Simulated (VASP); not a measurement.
Wanted: the native input for a VASP 6.6.1 run.

* Task: single point
* Functional: PBE
* Potentials or basis: VASP PAW PBE potentials, release 64 (B, Pd, Ir)
* Cutoff: 520 eV
* k mesh: 3 × 3 × 3
* Occupations: fermi-dirac, width 0.1 eV
* Spin: no spin polarisation
* Dipole correction: no
* Further INCAR settings: ALGO = Normal; EDIFF = 1e-06; NBANDS = 50

The structure of B4Ir4Pd3 (a cell with a defect) lies in POSCAR:

```
B4Ir4Pd3
1.0
    0.0000000000      4.4244870000      3.3399300000
    0.0000000000     -4.4244870000      3.3399300000
    5.1105330000      0.0000000000     -3.3399300000
B Pd Ir
4 3 4
Direct
    0.7047968292      0.3260044404      0.9815514350
    0.3528694799      0.7388016795      0.0292644622
    0.4447160787      0.5530805060      0.5008334747
    0.0654750708      0.9404198950      0.5013796017
    0.8671301534      0.5457279208      0.7326198657
    0.8031710967      0.1437371330      0.2780927156
    1.2271061508      0.1143694651      1.1495560248
    0.6510470158      0.6276061062      0.2735509192
    0.3501090074      0.3749812694      0.7335931497
    0.1346323698      0.6242089015      0.2331913325
    0.3954374484      0.8986076465      0.7640498555
```

The input as run:

INCAR

```
  ALGO = Normal
  EDIFF = 1E-6
  ENCUT = 520
  GGA = PE
  ISIF = 2
  ISMEAR = -1
  LASPH = T
  LCHARG = F
  LREAL = F
  LWAVE = F
  NBANDS = 50
  NELM = 100
  PREC = Accurate
  SIGMA = 0.1
```

KPOINTS

```
k-points
0
Gamma
  3 3 3
```

Potentials or basis: VASP PAW PBE potentials, release 64 (B, Pd, Ir).

Run with:

```sh
$ cat potpaw_PBE.64/B/POTCAR potpaw_PBE.64/Pd/POTCAR potpaw_PBE.64/Ir/POTCAR > POTCAR
$ mpirun -np 1 vasp_std > vasp.out
```

Results of the run:

```yaml
Pressure: -6.5 GPa
Largest_force: 0.734 eV/Å
Band_gap_on_the_k_mesh: none (metal or under the smearing width)
```

Caveat: the k mesh is coarse (spacing up to 0.44 Å⁻¹), so the values aren't converged.

Wall time 2.7 min on 1 thread of Intel(R) Xeon(R) Platinum 8488C (Sapphire Rapids), on a shared host, peak memory 0.32 GiB.
